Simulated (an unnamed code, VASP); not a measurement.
**HBr: VASP beside the unnamed code**

One calculation is typed for both programs; each brings its own data sets and cutoff. How far apart do they land?

Main program and level: unnamed code; plane waves, with VASP 6.6.1 beside it; single point at PBEsol.

The database entry behind the starting cell is an old determination (1933), so it need not match the best structure at ambient conditions.

### 1. The structure

Symmetry: I4/mmm, No. 139, tetragonal system. The conventional cell has a = 5.131 Å, b = 5.131 Å, c = 3.344 Å, α = 90.00°, β = 90.00°, γ = 90.00°. Br has 2 H at 1.67 Å nearest. H has 2 Br at 1.67 Å nearest. Farther neighbours and most contacts between anions are not listed. That group holds within 0.01 Å; judged at 0.001 Å it is Fmmm (No. 69).

### 2. VASP: single point, PBEsol

A single point gives forces, pressure and levels at one fixed geometry, so differences don't come from the geometry; what else differs is listed under the comparison.

Lines of VASP's logs that name or quote its potential files are left out.

The input, INCAR:

```
SYSTEM = HBr
PREC = Normal
ENCUT = 300
EDIFF = 1E-05
NELM = 120
ISMEAR = 0
SIGMA = 0.05
LREAL = Auto
ALGO = Fast
GGA = PS
LORBIT = 11
LWAVE = .FALSE.
LCHARG = .FALSE.
KPAR = 4
```

The input, POSCAR:

```
HBr
1.0
    0.0000000000      7.2525682656      7.2595421616
    5.0160229131      0.0000000000     10.8893132424
    5.0160229131     10.8788523984      0.0000000000
Br H
18 18
Direct
    0.2500000000      0.1666666667      0.1666666667
    0.2500000000      0.1666666667      0.5000000000
    0.2500000000      0.1666666667      0.8333333333
    0.2500000000      0.5000000000      0.1666666667
    0.2500000000      0.5000000000      0.5000000000
    0.2500000000      0.5000000000      0.8333333333
    0.2500000000      0.8333333333      0.1666666667
    0.2500000000      0.8333333333      0.5000000000
    0.2500000000      0.8333333333      0.8333333333
    0.7500000000      0.1666666667      0.1666666667
    0.7500000000      0.1666666667      0.5000000000
    0.7500000000      0.1666666667      0.8333333333
    0.7500000000      0.5000000000      0.1666666667
    0.7500000000      0.5000000000      0.5000000000
    0.7500000000      0.5000000000      0.8333333333
    0.7500000000      0.8333333333      0.1666666667
    0.7500000000      0.8333333333      0.5000000000
    0.7500000000      0.8333333333      0.8333333333
    0.0000000000      0.0000000000      0.0000000000
    0.0000000000      0.0000000000      0.3333333333
    0.0000000000      0.0000000000      0.6666666667
    0.0000000000      0.3333333333      0.0000000000
    0.0000000000      0.3333333333      0.3333333333
    0.0000000000      0.3333333333      0.6666666667
    0.0000000000      0.6666666667      0.0000000000
    0.0000000000      0.6666666667      0.3333333333
    0.0000000000      0.6666666667      0.6666666667
    0.5000000000      0.0000000000      0.0000000000
    0.5000000000      0.0000000000      0.3333333333
    0.5000000000      0.0000000000      0.6666666667
    0.5000000000      0.3333333333      0.0000000000
    0.5000000000      0.3333333333      0.3333333333
    0.5000000000      0.3333333333      0.6666666667
    0.5000000000      0.6666666667      0.0000000000
    0.5000000000      0.6666666667      0.3333333333
    0.5000000000      0.6666666667      0.6666666667
```

The input, KPOINTS:

```
Automatic mesh
0
Gamma
2 2 2
0 0 0
```

The projector-augmented-wave data sets are Br and H (PBE family, release 64).

The run is started by

```
$ mpirun -np 4 vasp_std
```

Numbers of over 12 decimals in the logs are rounded to 6 here.

What it wrote:

```text
[banner, memory and clock lines left out]
running    4 mpi-ranks, on    1 nodes
[...]
|                                                                             |
|               ----> ADVICE to this user running VASP <----                  |
|                                                                             |
|     You enforced a specific xc type in the INCAR file but a different       |
|     [... a line on the potential file left out ...]
|     I HOPE YOU KNOW WHAT YOU ARE DOING!                                     |
|                                                                             |

 LDA part: xc-table for (Slater+PW92), standard interpolation
 POSCAR, INCAR and KPOINTS ok, starting setup
[...]
entering main loop
       N       E                     dE             d eps       ncg     rms          rms(c)
DAV:   1     0.788195365249E+03    0.78820E+03   -0.42447E+04  1456   0.840E+02
DAV:   2    -0.969248764564E+01   -0.79789E+03   -0.77927E+03  1886   0.200E+02
DAV:   3    -0.904138046206E+02   -0.80721E+02   -0.80045E+02  1720   0.727E+01
DAV:   4    -0.917289455690E+02   -0.13151E+01   -0.13115E+01  1712   0.107E+01
[...]
RMM:  10    -0.910559749072E+02   -0.26728E-03   -0.16889E-03  1749   0.122E-01    0.724E-02
RMM:  11    -0.910560152968E+02   -0.40390E-04   -0.33005E-04  1696   0.564E-02    0.138E-02
RMM:  12    -0.910560203431E+02   -0.50463E-05   -0.95694E-05  1572   0.268E-02
   1 F= -.91056020E+02 E0= -.91056020E+02  d E =-.793743E-14
```

OUTCAR, selected parts (step 2):

```text
  Total       -1.3193511     -0.2840533     -0.3272151      0.0133842      0.0305965      0.0074725
  in kB       -2.6680204     -0.5744187     -0.6617014      0.0270657      0.0618730      0.0151110
  external PRESSURE =      -1.3013802 kB  Pullay stress =       0.0000000 kB

 POSITION                                       TOTAL-FORCE (eV/Angst)
 -----------------------------------------------------------------------------------
      1.67201      3.62628      3.62977        -0.000000      0.000000      0.000000
      3.34402      7.25257      3.62977        -0.000000      0.000000      0.000000
      5.01602     10.87885      3.62977        -0.000000     -0.000000      0.000000
      3.34402      3.62628      7.25954         0.000000      0.000000      0.000000
      5.01602      7.25257      7.25954         0.000000     -0.000000     -0.000000
      6.68803     10.87885      7.25954        -0.000000      0.000000      0.000000
      5.01602      3.62628     10.88931         0.000000     -0.000000     -0.000000
      6.68803      7.25257     10.88931         0.000000     -0.000000      0.000000
      8.36004     10.87885     10.88931         0.000000     -0.000000     -0.000000
      1.67201      7.25257      7.25954         0.000000      0.000000      0.000000
      3.34402     10.87885      7.25954         0.000000      0.000000     -0.000000
      5.01602     14.50514      7.25954         0.000000     -0.000000      0.000000
      3.34402      7.25257     10.88931        -0.000000      0.000000     -0.000000
      5.01602     10.87885     10.88931         0.000000      0.000000     -0.000000
[...]
-----------------------------------------------------------------------------------
    total drift:                               -0.000000      0.000000      0.000000

  FREE ENERGIE OF THE ION-ELECTRON SYSTEM (eV)
  ---------------------------------------------------
  free  energy   TOTEN  =       -91.0560203431 eV

  energy  without entropy=      -91.0560203431  energy(sigma->0) =      -91.05602034

[... 3 further parts left out ...]
[key lines of the parts left out:]
E-fermi :  -1.7068
```

The run ends at a pressure of -0.13 GPa.

### 3. The unnamed code: single point, PBEsol

The unnamed code runs on its default PAW (the set named soft_2) files.

The same cell, functional, mesh and smearing now go to the unnamed code, which takes its cutoff from its data sets.

The input, input.yaml:

```yaml
crystal:
  lattice:
    - [0.0, 7.2525682656, 7.2595421616]
    - [5.0160229131, 0.0, 10.8893132424]
    - [5.0160229131, 10.8788523984, 0.0]
  atoms:
    - { symbol: Br, position: [0.25, 0.1666666667, 0.1666666667] }
    - { symbol: Br, position: [0.25, 0.1666666667, 0.5] }
    - { symbol: Br, position: [0.25, 0.1666666667, 0.8333333333] }
    - { symbol: Br, position: [0.25, 0.5, 0.1666666667] }
    - { symbol: Br, position: [0.25, 0.5, 0.5] }
    - { symbol: Br, position: [0.25, 0.5, 0.8333333333] }
    - { symbol: Br, position: [0.25, 0.8333333333, 0.1666666667] }
    - { symbol: Br, position: [0.25, 0.8333333333, 0.5] }
    - { symbol: Br, position: [0.25, 0.8333333333, 0.8333333333] }
    - { symbol: Br, position: [0.75, 0.1666666667, 0.1666666667] }
    - { symbol: Br, position: [0.75, 0.1666666667, 0.5] }
    - { symbol: Br, position: [0.75, 0.1666666667, 0.8333333333] }
    - { symbol: Br, position: [0.75, 0.5, 0.1666666667] }
    - { symbol: Br, position: [0.75, 0.5, 0.5] }
    - { symbol: Br, position: [0.75, 0.5, 0.8333333333] }
    - { symbol: Br, position: [0.75, 0.8333333333, 0.1666666667] }
    - { symbol: Br, position: [0.75, 0.8333333333, 0.5] }
    - { symbol: Br, position: [0.75, 0.8333333333, 0.8333333333] }
    - { symbol: H, position: [0.0, 0.0, 0.0] }
    - { symbol: H, position: [0.0, 0.0, 0.3333333333] }
    - { symbol: H, position: [0.0, 0.0, 0.6666666667] }
    - { symbol: H, position: [0.0, 0.3333333333, 0.0] }
    - { symbol: H, position: [0.0, 0.3333333333, 0.3333333333] }
    - { symbol: H, position: [0.0, 0.3333333333, 0.6666666667] }
    - { symbol: H, position: [0.0, 0.6666666667, 0.0] }
    - { symbol: H, position: [0.0, 0.6666666667, 0.3333333333] }
    - { symbol: H, position: [0.0, 0.6666666667, 0.6666666667] }
    - { symbol: H, position: [0.5, 0.0, 0.0] }
    - { symbol: H, position: [0.5, 0.0, 0.3333333333] }
    - { symbol: H, position: [0.5, 0.0, 0.6666666667] }
    - { symbol: H, position: [0.5, 0.3333333333, 0.0] }
    - { symbol: H, position: [0.5, 0.3333333333, 0.3333333333] }
    - { symbol: H, position: [0.5, 0.3333333333, 0.6666666667] }
    - { symbol: H, position: [0.5, 0.6666666667, 0.0] }
    - { symbol: H, position: [0.5, 0.6666666667, 0.3333333333] }
    - { symbol: H, position: [0.5, 0.6666666667, 0.6666666667] }
hamiltonian:
  xc: pbesol
  pseudopotentials: { kind: paw }
kpoints:
  mp_grid: { grid: [2, 2, 2] }
scf:
  occupations: { method: gaussian, width: 0.05 }
  n_extra_bands: 13
output:
  forces: true
  stress: true
  eigenvalues: true
  write_density: true
  write_potential: true
  elf: true
  volumetric_format: npy
```

The run is started by

```
$ dft run input.yaml --threads 8 --pin off --max-ram 18432MiB --backend cpu --events-out ev --progress --plain --runs-dir out
```

What it wrote:

```text
scf.n_extra_bands = 13 over 72 filled bands (N_el = 144.0): the run solves 85 bands
Engine: dft, aarch64-unknown-linux-gnu
Pseudopotentials: kind: paw
Pseudopotential: Br, paw, valence charge 7, recommended cutoff 420 eV (normal), Br.paw
Pseudopotential: H, paw, valence charge 1, recommended cutoff 420 eV (normal), H.paw
Functional definition: PBEsol
  exchange = pbesol_x
  correlation = pbesol_c
Crystal: 36 atoms, lattice volume = 792.286 Å³
Basis set: ecut = 420 eV, 15453 PW (Γ), exchange–correlation on 144×162×162 points (8 copies of the dense FFT grid, shifted against one another)
Bands: 85, of which v1, the nominal top of the filled ones, is band 72 counted from 1 (71 counted from 0)
Symmetry: 36 space group operations
Space group: Fmmm (ITA 69), of the structure as read, at distance tolerance 9.3e-5 Å
k-points: 8
Non-local potential: Br, projectors of the file, l = 0: 2, l = 1: 2, l = 2: 2
Non-local potential: H, projectors of the file, l = 0: 2, l = 1: 1
PAW form: soft (Blöchl's): semilocal exchange-correlation on the pseudo side does not see the compensation charge
PAW frozen core: Br, regenerated for the run's functional, and the local potential with it (the file was generated under x = pbe(κ = 0.804, μ = 0.219515), c = pbe(β = 0.066725))
PAW one-centre angular grid: Br, 110 points (default); XC on 64 Gauss nodes
PAW one-centre angular grid: H, 110 points (default); XC on 64 Gauss nodes
Initial density: superposition of atomic densities (neutral atoms: chi_scale 0, normalization atom), corrected by the library's trained network
Initial wavefunctions: pseudopotential atomic-orbital guess
Functional: x = pbesol(κ = 0.804, μ = 0.123457), c = pbesol(β = 0.046)
SCF iter   1: F=—  HF=-49536.762349 eV  |F-HF|=—  |Δ(HF+E_count)|=         —  Δρ=8.08e-3  dr2=3.45e-1  ethr=1.77e-3  ⟨swp⟩=7.9  Hψ=3160  notcnv=0  defer=5
preconditioner: auto → Resta (q_TF=auto, 2.053 Å⁻¹)  ε∞=3.5  [insulator: Δε(μ)=1.377 eV  Ē_g=10.017 eV  σ=0.050 eV  W_gap=1.00  n_scr=106 (ndim 8)  ℏωp=15.8 eV  f_vac=0.074  D(μ)=0.00/eV (n_scr^D=0)  ε∞_Penn≈3.5]
SCF iter   2: F=—  HF=-49536.683439 eV  |F-HF|=—  |Δ(HF+E_count)|=   7.89e-2  Δρ=3.55e-3  dr2=6.54e-2  ethr=2.40e-4  ⟨swp⟩=2.0  Hψ=1276  notcnv=0  defer=36
SCF iter   3: F=—  HF=-49536.666719 eV  |F-HF|=—  |Δ(HF+E_count)|=   1.67e-2  Δρ=3.30e-4  dr2=1.08e-3  ethr=4.54e-5  ⟨swp⟩=2.0  Hψ=912  notcnv=0  defer=36
SCF iter   4: F=—  HF=-49536.667134 eV  |F-HF|=—  |Δ(HF+E_count)|=   4.15e-4  Δρ=9.18e-5  dr2=8.49e-5  ethr=7.51e-7  ⟨swp⟩=2.9  Hψ=1453  notcnv=0  defer=36
SCF iter   5: F=—  HF=-49536.667332 eV  |F-HF|=—  |Δ(HF+E_count)|=   1.98e-4  Δρ=1.57e-5  dr2=3.50e-6  ethr=5.90e-8  ⟨swp⟩=2.0  Hψ=1068  notcnv=0  defer=36
SCF iter   6: F=—  HF=-49536.667344 eV  |F-HF|=—  |Δ(HF+E_count)|=   1.27e-5  Δρ=4.08e-6  dr2=1.68e-7  ethr=2.43e-9  ⟨swp⟩=2.2  Hψ=1214  notcnv=0  defer=36
SCF iter   7: F=-49536.667345 eV  HF=-49536.667345 eV  |F-HF|=1.40e-8  |Δ(HF+E_count)|=   8.25e-7  Δρ=7.01e-7  dr2=3.27e-9  ethr=6.94e-11  ⟨swp⟩=25.5  Hψ=6353  notcnv=0
SCF 1 converged in 7 iterations: F = -49536.667345 eV  dr2 = 3.27e-9
  greatest PAW one-centre occupation: 0.909 electrons in one spin orbital (limit 2), on the Br atom at site 17 (counted from 0), in its partial waves of l = 0
SCF converged after 7 iterations
Free energy (F): -49536.667345 eV
Harris-Foulkes:  -49536.667345 eV  (|F-HF|=1.40e-8)
Internal energy: -49536.667345 eV  (E = F + TS)
E sigma→0 (E₀):  -49536.667345 eV
Fermi energy:    0.137571 eV
--- Per-component energies (eV) ---
  E_band       = -775.629773
  E_kinetic    = 2610.433460
  E_local      = -5104.944165  (includes V_loc(G=0)·N_el)
  E_nonlocal   = 1293.879449
  E_hartree    = 1348.226053
  E_xc         = -4850.242820
  E_vxc        = -2054.133951  (∫ρ·V_xc dr)
  E_paw        = -39657.272722  (= ΣΔE_a)
  E_vpaw       = -217.301183  (= ΣTr[D̂ρ^β])
  E_aug_tail   = -0.015722  (compensation charges beyond the density's cutoff)
  E_ewald      = -5178.391743
  E_core_change = 1.660866  (= ΣΔE_core)
  E_smearing   = -0.000000  (= −TS)
  E_closure    = 0.000000  (closes the sum)
  Σ components = -49536.667345   (vs F -49536.667345, Δ=0.00e0)
--- Forces (eV/Å), atoms counted from 1 ---
  atom   1  Br    -0.00000000    -0.00000000     0.00000000
  atom   2  Br     0.00000000     0.00000000     0.00000000
  atom   3  Br     0.00000000    -0.00000000     0.00000000
  atom   4  Br     0.00000000    -0.00000000     0.00000000
  atom   5  Br     0.00000000    -0.00000000    -0.00000000
  atom   6  Br     0.00000000    -0.00000000     0.00000000
  atom   7  Br     0.00000000     0.00000000     0.00000000
  atom   8  Br    -0.00000000    -0.00000000    -0.00000000
  atom   9  Br     0.00000000    -0.00000000     0.00000000
  atom  10  Br     0.00000000     0.00000000     0.00000000
  atom  11  Br     0.00000000     0.00000000    -0.00000000
  atom  12  Br     0.00000000    -0.00000000    -0.00000000
  atom  13  Br     0.00000000     0.00000000     0.00000000
  atom  14  Br    -0.00000000     0.00000000    -0.00000000
  atom  15  Br     0.00000000     0.00000000    -0.00000000
  atom  16  Br    -0.00000000    -0.00000000     0.00000000
  atom  17  Br    -0.00000000     0.00000000     0.00000000
  atom  18  Br    -0.00000000     0.00000000    -0.00000000
  atom  19  H     -0.00000000     0.00000000     0.00000000
  atom  20  H      0.00000000     0.00000000    -0.00000000
  atom  21  H     -0.00000000     0.00000000    -0.00000000
  atom  22  H      0.00000000    -0.00000000    -0.00000000
  atom  23  H      0.00000000    -0.00000000    -0.00000000
  atom  24  H      0.00000000     0.00000000     0.00000000
[...]
atom  29  H      0.00000000     0.00000000     0.00000000
  atom  30  H     -0.00000000     0.00000000    -0.00000000
  atom  31  H      0.00000000    -0.00000000     0.00000000
  atom  32  H      0.00000000    -0.00000000     0.00000000
  atom  33  H     -0.00000000     0.00000000     0.00000000
  atom  34  H      0.00000000    -0.00000000     0.00000000
  atom  35  H     -0.00000000     0.00000000     0.00000000
  atom  36  H      0.00000000     0.00000000    -0.00000000
  max |Σ_I F_I| component: 4.33e-27 eV/Å
--- Stress (GPa, compression-positive) ---
       -0.084154       0.000041       0.000019
        0.000041       0.396350       0.000183
        0.000019       0.000183       0.387091
  P = ⅓ Tr σ = 0.2331 GPa (2.331 kbar)
--- Band table (eV; the first three rows and the last of 8) ---
  k-point 0: bands = [... 68 lower, -0.5664, -0.5664, -0.5637, -0.5637, 0.8642, 0.8642, 1.1957, 4.5179, ... 9 higher]
  k-point 1: bands = [... 68 lower, -0.7019, -0.4798, -0.4751, -0.4751, 0.9802, 0.9802, 0.9806, 4.3569, ... 9 higher]
  k-point 2: bands = [... 68 lower, -0.7019, -0.4767, -0.4767, -0.4760, 0.9793, 0.9793, 0.9823, 4.3569, ... 9 higher]
  k-point 7: bands = [... 68 lower, -0.4867, -0.4867, -0.4837, -0.4837, 2.2754, 2.2754, 2.2764, 2.2764, ... 9 higher]
```

It took 11 s on 8 threads of Arm Neoverse N1, shared host; peak memory 2.8 GiB; 80 s of CPU time.

The run ends at a pressure of 0.23 GPa.

### 4. Comparison

Known differences besides the PAW data sets themselves: the cutoff is 420 eV in the unnamed code and 300 eV in VASP (PREC = Normal, projectors in real space); the unnamed code makes its cores anew for this functional, VASP keeps those of its PBE data sets; VASP leaves aspherical gradient terms in its spheres out (LASPH is not set), the unnamed code keeps them. Total energies have different zeros and are not compared.

Both answers:

| quantity | unnamed code | VASP | difference |
| --- | --- | --- | --- |
| pressure (GPa) | 0.23 | -0.13 | +0.36 |
| gap on the k mesh (eV) | 1.223 | 1.243 | -0.020 |

### 5. Summary of results

```
difference in gap on the k mesh (single point, PBEsol) : -0.020 eV
```

What this shows: The difference in gap on the k mesh is -0.020 eV (single point, PBEsol), within the 0.08 eV picked in this series as the mark of a large difference. How closely two codes agree says nothing of how well the functional describes the real material.

[Lines on the potential files, build, host, timing and source positions are cut from VASP's logs without a mark.]

[Logs are printed without paths, hosts, clocks, repeated set-up lines and the standing remarks that a program may print on its own settings, such as how far it seeks lower states.]

[Hosts, paths, dates, database ids (printed as entryN), source tags and the programs' standing remarks are cut or masked in the printed files.]
